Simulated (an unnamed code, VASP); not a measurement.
## HfO2 in two plane-wave programs

One calculation is typed for both programs; each brings its own data sets. How far apart do they land? The cell is taken from a series of runs on this material, whose earlier steps may have relaxed, scaled, displaced or heated it; both programs get it as it stands.

Program: the unnamed code. Level of theory: plane waves, with VASP 6.6.1 beside it; BLYP with D3(BJ) and PBE with D3(BJ). Results are calculated unless marked as measured.

### 1. Set-up

It takes space group P2_1/c (No. 14, monoclinic). The conventional cell has a = 5.118 Å, b = 5.186 Å, c = 5.284 Å, α = 90.00°, β = 99.35°, γ = 90.00°. Hf has 7 O at 2.03 to 2.25 Å nearest. Nearest to O lie 4 Hf at 2.14 to 2.25 Å. O has 3 Hf at 2.03 to 2.12 Å nearest. Farther neighbours and most contacts between anions are not listed.

### 2. The unnamed code: relaxation of cell and atoms, BLYP with D3(BJ)

The unnamed code runs on its default PAW (the set named soft_2) files.

The relaxed volume is the usual yardstick between codes: in a stiff, nearly cubic crystal its relative difference is about their pressure difference at one cell divided by the bulk modulus.

input.yaml reads:

```yaml
crystal:
  lattice:
    - [5.118, 0.0, 0.0]
    - [0.0, 5.1857, 0.0]
    - [-0.8586630598, 0.0, 5.2138671406]
  atoms:
    - { symbol: Hf, position: [0.2755, 0.0397, 0.208] }
    - { symbol: Hf, position: [0.7245, 0.5397, 0.292] }
    - { symbol: Hf, position: [0.7245, 0.9603, 0.792] }
    - { symbol: Hf, position: [0.2755, 0.4603, 0.708] }
    - { symbol: O, position: [0.4487, 0.7581, 0.4801] }
    - { symbol: O, position: [0.5513, 0.2581, 0.0199] }
    - { symbol: O, position: [0.5513, 0.2419, 0.5199] }
    - { symbol: O, position: [0.4487, 0.7419, 0.9801] }
    - { symbol: O, position: [0.0742, 0.3316, 0.3467] }
    - { symbol: O, position: [0.9258, 0.8316, 0.1533] }
    - { symbol: O, position: [0.9258, 0.6684, 0.6533] }
    - { symbol: O, position: [0.0742, 0.1684, 0.8467] }
kpoints:
  mp_grid: { grid: [4, 4, 4] }
hamiltonian:
  xc: blyp
  dispersion: d3bj
scf:
  occupations: { method: gaussian, width: 0.02 }
output:
  forces: true
  stress: true
  eigenvalues: true
  write_density: true
  write_potential: true
  elf: true
  volumetric_format: npy
relax:
  adjacent_minimum: "off"
  f_tol: 0.005
  max_steps: 60
  cell: { stress_tol: 0.03 }
```

Started as:

```console
> dft run input.yaml --threads 8 --pin off --max-ram 16384MiB --backend cpu --events-out ev --progress --plain --runs-dir out
```

Numbers of over 12 decimals in the logs are rounded to 6 here.

Log:

```text
Engine: dft, aarch64-unknown-linux-gnu
Pseudopotentials: kind: paw
Pseudopotential: Hf, paw, valence charge 26, recommended cutoff 420 eV (normal), Hf.paw
Pseudopotential: O, paw, valence charge 6, recommended cutoff 420 eV (normal), O.paw
Functional definition: BLYP
  parameter beta = 0.0042
  parameter a = 0.04918
  parameter b = 0.132
  parameter c = 0.2533
  parameter d = 0.349
  exchange = b88_x(beta = beta)
  correlation = lyp_c(a = a, b = b, c = c, d = d)
Crystal: 12 atoms, lattice volume = 138.378 Å³
Basis set: ecut = 420 eV, 2699 PW (Γ), exchange–correlation on 72×72×72 points (8 copies of the dense FFT grid, shifted against one another)
Bands: 92, of which v1, the nominal top of the filled ones, is band 76 counted from 1 (75 counted from 0)
Symmetry: 4 space group operations
Space group: P21/c (ITA 14), of the structure as read, at distance tolerance 5.2e-5 Å
k-points: 30 of 64
Non-local potential: Hf, projectors of the file, l = 0: 3, l = 1: 2, l = 2: 2, l = 3: 3
Non-local potential: O, projectors of the file, l = 0: 2, l = 1: 2, l = 2: 1
PAW form: soft (Blöchl's): semilocal exchange-correlation on the pseudo side does not see the compensation charge
PAW frozen core: Hf, regenerated for the run's functional, and the local potential with it (the file was generated under x = pbe(κ = 0.804, μ = 0.219515), c = pbe(β = 0.066725))
PAW frozen core: O, regenerated for the run's functional, and the local potential with it (the file was generated under x = pbe(κ = 0.804, μ = 0.219515), c = pbe(β = 0.066725))
PAW one-centre angular grid: Hf, 590 points (default); XC on 64 Gauss nodes
PAW one-centre angular grid: O, 110 points (default); XC on 64 Gauss nodes
Initial density: superposition of atomic densities (neutral atoms: chi_scale 0, normalization atom), corrected by the library's trained network
Initial wavefunctions: pseudopotential atomic-orbital guess
Functional: x = b88, c = lyp
SCF iter   1: F=—  HF=-67564.452746 eV  |F-HF|=—  |Δ(HF+E_count)|=         —  Δρ=2.23e-2  dr2=4.89e-1  ethr=1.77e-3  ⟨swp⟩=5.8  Hψ=8511  notcnv=0  defer=124
preconditioner: auto → Resta (q_TF=auto, 2.771 Å⁻¹)  ε∞=5.3  [insulator: Δε(μ)=4.455 eV  Ē_g=18.231 eV  σ=0.020 eV  W_gap=1.00  n_scr=52 (ndim 8)  ℏωp=37.9 eV  f_vac=0.076  D(μ)=0.00/eV (n_scr^D=0)  ε∞_Penn≈5.3]
SCF iter   2: F=—  HF=-67564.321814 eV  |F-HF|=—  |Δ(HF+E_count)|=   1.31e-1  Δρ=3.25e-3  dr2=9.98e-3  ethr=3.22e-4  ⟨swp⟩=2.0  Hψ=5116  notcnv=0  defer=301
SCF iter   3: F=—  HF=-67564.320015 eV  |F-HF|=—  |Δ(HF+E_count)|=   1.80e-3  Δρ=1.36e-3  dr2=1.49e-3  ethr=6.57e-6  ⟨swp⟩=2.0  Hψ=4415  notcnv=0  defer=301
SCF iter   4: F=—  HF=-67564.320347 eV  |F-HF|=—  |Δ(HF+E_count)|=   3.32e-4  Δρ=6.98e-4  dr2=5.45e-4  ethr=9.79e-7  ⟨swp⟩=2.0  Hψ=4720  notcnv=0  defer=301
SCF iter   5: F=—  HF=-67564.320429 eV  |F-HF|=—  |Δ(HF+E_count)|=   8.24e-5  Δρ=1.26e-4  dr2=2.26e-5  ethr=3.58e-7  ⟨swp⟩=2.7  Hψ=4482  notcnv=0  defer=301
SCF iter   6: F=—  HF=-67564.320444 eV  |F-HF|=—  |Δ(HF+E_count)|=   1.52e-5  Δρ=3.96e-5  dr2=2.22e-6  ethr=1.49e-8  ⟨swp⟩=2.0  Hψ=4739  notcnv=0  defer=301
SCF iter   7: F=—  HF=-67564.320445 eV  |F-HF|=—  |Δ(HF+E_count)|=   1.61e-7  Δρ=4.12e-5  dr2=1.86e-6  ethr=1.46e-9  ⟨swp⟩=2.0  Hψ=4259  notcnv=0  defer=301
SCF iter   8: F=-67564.320444 eV  HF=-67564.320444 eV  |F-HF|=2.47e-8  |Δ(HF+E_count)|=   3.95e-7  Δρ=7.13e-6  dr2=5.93e-8  ethr=6.58e-11  ⟨swp⟩=13.0  Hψ=22368  notcnv=0
SCF 1 converged in 8 iterations: F = -67564.320444 eV  dr2 = 5.93e-8
  greatest PAW one-centre occupation: 0.999 electrons in one spin orbital (limit 2), on the Hf atom at site 2 (counted from 0), in its partial waves of l = 3
relax step   1: F+E_penalty+E_count = -67564.32044422 eV  Δ(F+E_penalty+E_count) = +0.000e0 eV  max|allowed force component| = 4.520e-1 eV/Å  Δτ_max = 0.0000 Å  P = +4.533 GPa  Ω = 138.378 Å³  (8 SCF iters, dr2 threshold 1.00e-7 eV, accepted)
Crystal: 12 atoms, lattice volume = 141.119 Å³
Basis set: ecut = 420 eV, 2757 PW (Γ), exchange–correlation on 72×72×72 points (8 copies of the dense FFT grid, shifted against one another)
Initial density: handed on by an earlier stage of this run
Initial wavefunctions: those handed on with the density
iter 1 solved again at ethr=3.04e-5 eV; its pass at ethr=3.10e-3 eV (dr2=4.62e-2 eV) is discarded
SCF iter   1: F=—  HF=-67564.357666 eV  |F-HF|=—  |Δ(HF+E_count)|=         —  Δρ=7.77e-3  dr2=4.62e-2  ethr=3.04e-5  ⟨swp⟩=2.8  Hψ=11977  notcnv=0
preconditioner: auto → Resta (q_TF=auto, 2.762 Å⁻¹)  ε∞=5.3  [insulator: Δε(μ)=3.978 eV  Ē_g=18.096 eV  σ=0.020 eV  W_gap=1.00  n_scr=52 (ndim 8)  ℏωp=37.5 eV  f_vac=0.091  D(μ)=0.00/eV (n_scr^D=0)  ε∞_Penn≈5.3]
SCF iter   2: F=—  HF=-67564.346065 eV  |F-HF|=—  |Δ(HF+E_count)|=   1.16e-2  Δρ=3.52e-3  dr2=8.83e-3  ethr=3.04e-5  ⟨swp⟩=2.1  Hψ=3995  notcnv=0
[...]
iter 1 solved again at ethr=6.43e-8 eV; its pass at ethr=3.10e-3 eV (dr2=9.78e-5 eV) is discarded
SCF iter   1: F=—  HF=-67564.386662 eV  |F-HF|=—  |Δ(HF+E_count)|=         —  Δρ=3.72e-5  dr2=1.20e-7  ethr=6.43e-8  ⟨swp⟩=3.9  Hψ=16984  notcnv=0
SCF iter   2: F=—  HF=-67564.386712 eV  |F-HF|=—  |Δ(HF+E_count)|=   5.04e-5  Δρ=1.90e-5  dr2=4.25e-8  ethr=7.91e-11  ⟨swp⟩=3.0  Hψ=6298  notcnv=0
SCF iter   3: F=—  HF=-67564.386720 eV  |F-HF|=—  |Δ(HF+E_count)|=   7.95e-6  Δρ=2.66e-6  dr2=8.56e-9  ethr=2.79e-11  ⟨swp⟩=2.0  Hψ=5040  notcnv=0
SCF iter   4: F=—  HF=-67564.386720 eV  |F-HF|=—  |Δ(HF+E_count)|=   4.99e-8  Δρ=1.75e-6  dr2=1.64e-9  ethr=5.63e-12  ⟨swp⟩=2.0  Hψ=5014  notcnv=0
SCF iter   5: F=—  HF=-67564.386720 eV  |F-HF|=—  |Δ(HF+E_count)|=   4.12e-8  Δρ=7.38e-7  dr2=4.17e-10  ethr=1.08e-12  ⟨swp⟩=2.0  Hψ=4055  notcnv=0
SCF iter   6: F=—  HF=-67564.386720 eV  |F-HF|=—  |Δ(HF+E_count)|=   8.54e-9  Δρ=2.06e-7  dr2=6.59e-11  ethr=1.00e-12  ⟨swp⟩=2.2  Hψ=3794  notcnv=0
SCF iter   7: F=-67564.386720 eV  HF=-67564.386720 eV  |F-HF|=0.00e0  |Δ(HF+E_count)|=  2.91e-11  Δρ=1.09e-7  dr2=1.21e-11  ethr=1.00e-12  ⟨swp⟩=6.0  Hψ=12636  notcnv=0
SCF 9 converged in 7 iterations: F = -67564.386720 eV  dr2 = 1.21e-11
relax step   9: F+E_penalty+E_count = -67564.38671993 eV  Δ(F+E_penalty+E_count) = -5.431e-4 eV  max|allowed force component| = 1.563e-3 eV/Å  Δτ_max = 0.0000 Å  P = +0.007 GPa  Ω = 140.773 Å³  stress off target by 2.00e-2 GPa  SCF on the basis re-selected at this cell (its energy is not comparable with the rows above)  (7 SCF iters)
basis re-selected at this cell: Δ(F+E_penalty+E_count) = -5.431e-4 eV, ΔP = +0.003 GPa vs the last step (what re-selecting the basis moved, of the pressure what is left beyond the Pulay correction that the steps carried, after the strain that the cell walked since its last selection, with what the two solves' SCF thresholds leave and, on support functions, any second-order correction that the steps lacked; it is no m [...]
SCF converged after 7 iterations
Free energy (F): -67564.386720 eV
Harris-Foulkes:  -67564.386720 eV  (|F-HF|=0.00e0)
Internal energy: -67564.386720 eV  (E = F + TS)
E sigma→0 (E₀):  -67564.386720 eV
Fermi energy:    16.213682 eV
--- Per-component energies (eV) ---
  E_band       = 7.638012
  E_kinetic    = 3090.068362
  E_local      = -24775.729615  (includes V_loc(G=0)·N_el)
  E_nonlocal   = -4587.382502
  E_hartree    = 11325.155785
  E_xc         = -1776.477367
  E_vxc        = -1792.403379  (∫ρ·V_xc dr)
  E_paw        = -29106.022618  (= ΣΔE_a)
  E_vpaw       = 5422.753030  (= ΣTr[D̂ρ^β])
  E_aug_tail   = 0.020380  (compensation charges beyond the density's cutoff)
  E_ewald      = -21728.322832
  E_disp       = -6.044878  (pairwise vdW)
  E_core_change = 0.348565  (= ΣΔE_core)
  E_smearing   = -0.000000  (= −TS)
  E_closure    = -0.000000  (closes the sum)
  Σ components = -67564.386720   (vs F -67564.386720, Δ=0.00e0)
--- Forces (eV/Å), atoms counted from 1 ---
  atom   1  Hf     0.00046687     0.00100459    -0.00060213
  atom   2  Hf    -0.00046687     0.00100459     0.00060213
  atom   3  Hf    -0.00046687    -0.00100459     0.00060213
  atom   4  Hf     0.00046687    -0.00100459    -0.00060213
  atom   5  O      0.00156319     0.00049234     0.00029287
  atom   6  O     -0.00156319     0.00049234    -0.00029287
  atom   7  O     -0.00156319    -0.00049234    -0.00029287
  atom   8  O      0.00156319    -0.00049234     0.00029287
  atom   9  O     -0.00065573     0.00035170     0.00047280
  atom  10  O      0.00065573     0.00035170    -0.00047280
  atom  11  O      0.00065573    -0.00035170    -0.00047280
  atom  12  O     -0.00065573    -0.00035170     0.00047280
  max |Σ_I F_I| component: 5.42e-20 eV/Å
--- Stress (GPa, compression-positive) ---
        0.004146       0.000000      -0.006792
        0.000000       0.000614       0.000000
       -0.006792       0.000000       0.017037
  P = ⅓ Tr σ = 0.0073 GPa (0.073 kbar)
--- Band table (eV; the first three rows and the last of 30) ---
  k-point 0: bands = [... 72 lower, 13.6430, 13.6607, 13.9617, 14.1804, 18.6810, 19.2093, 19.3113, 19.6397, ... 12 higher]
  k-point 1: bands = [... 72 lower, 13.3629, 13.6041, 13.7870, 13.9769, 18.7502, 19.0606, 19.2188, 19.6417, ... 12 higher]
  k-point 2: bands = [... 72 lower, 13.3165, 13.3165, 13.7019, 13.7019, 18.8901, 18.8901, 19.3387, 19.3387, ... 12 higher]
  k-point 29: bands = [... 72 lower, 13.1314, 13.1314, 13.4467, 13.4467, 18.7274, 18.7274, 19.4024, 19.4024, ... 12 higher]
--- Relaxed structure (7 steps of the walk, 7 accepted, 2 SCFs on fresh bases) ---
  F+E_penalty+E_count = -67564.38671993 eV   max|allowed force component| = 1.563e-3 eV/Å   (the final SCF, on the basis selected at the relaxed cell)
  cell:  # Å, volume = 140.7733 Å³
    - [5.143178, 0, -0.00492616]
    - [0, 5.205124, 0]
    - [-0.867906, 0, 5.259278]
  atoms:
    - { symbol: Hf, position: [0.275942, 0.041465, 0.208379] }
    - { symbol: Hf, position: [0.724058, 0.541465, 0.291621] }
    - { symbol: Hf, position: [0.724058, 0.958535, 0.791621] }
    - { symbol: Hf, position: [0.275942, 0.458535, 0.708379] }
    - { symbol: O, position: [0.446922, 0.757589, 0.478256] }
    - { symbol: O, position: [0.553078, 0.257589, 0.021744] }
    - { symbol: O, position: [0.553078, 0.242411, 0.521744] }
    - { symbol: O, position: [0.446922, 0.742411, 0.978256] }
    - { symbol: O, position: [0.069194, 0.332099, 0.344358] }
    - { symbol: O, position: [0.930806, 0.832099, 0.155642] }
    - { symbol: O, position: [0.930806, 0.667901, 0.655642] }
    - { symbol: O, position: [0.069194, 0.167901, 0.844358] }
```

Elapsed: 33 s, on 8 threads of Arm Neoverse V2, shared host; peak memory 0.98 GiB.

(Part 1 of 3 ends here.)

[Lines on the potential files, build, host, timing and source positions are cut from VASP's logs without a mark.]

[Logs are printed without paths, hosts, clocks, repeated set-up lines and the standing remarks that a program may print on its own settings, such as how far it seeks lower states.]

[Hosts, paths, dates, database ids (printed as entryN), source tags and the programs' standing remarks are cut or masked in the printed files.]

[VASP runs that did not converge can be left out without a line of their own.]
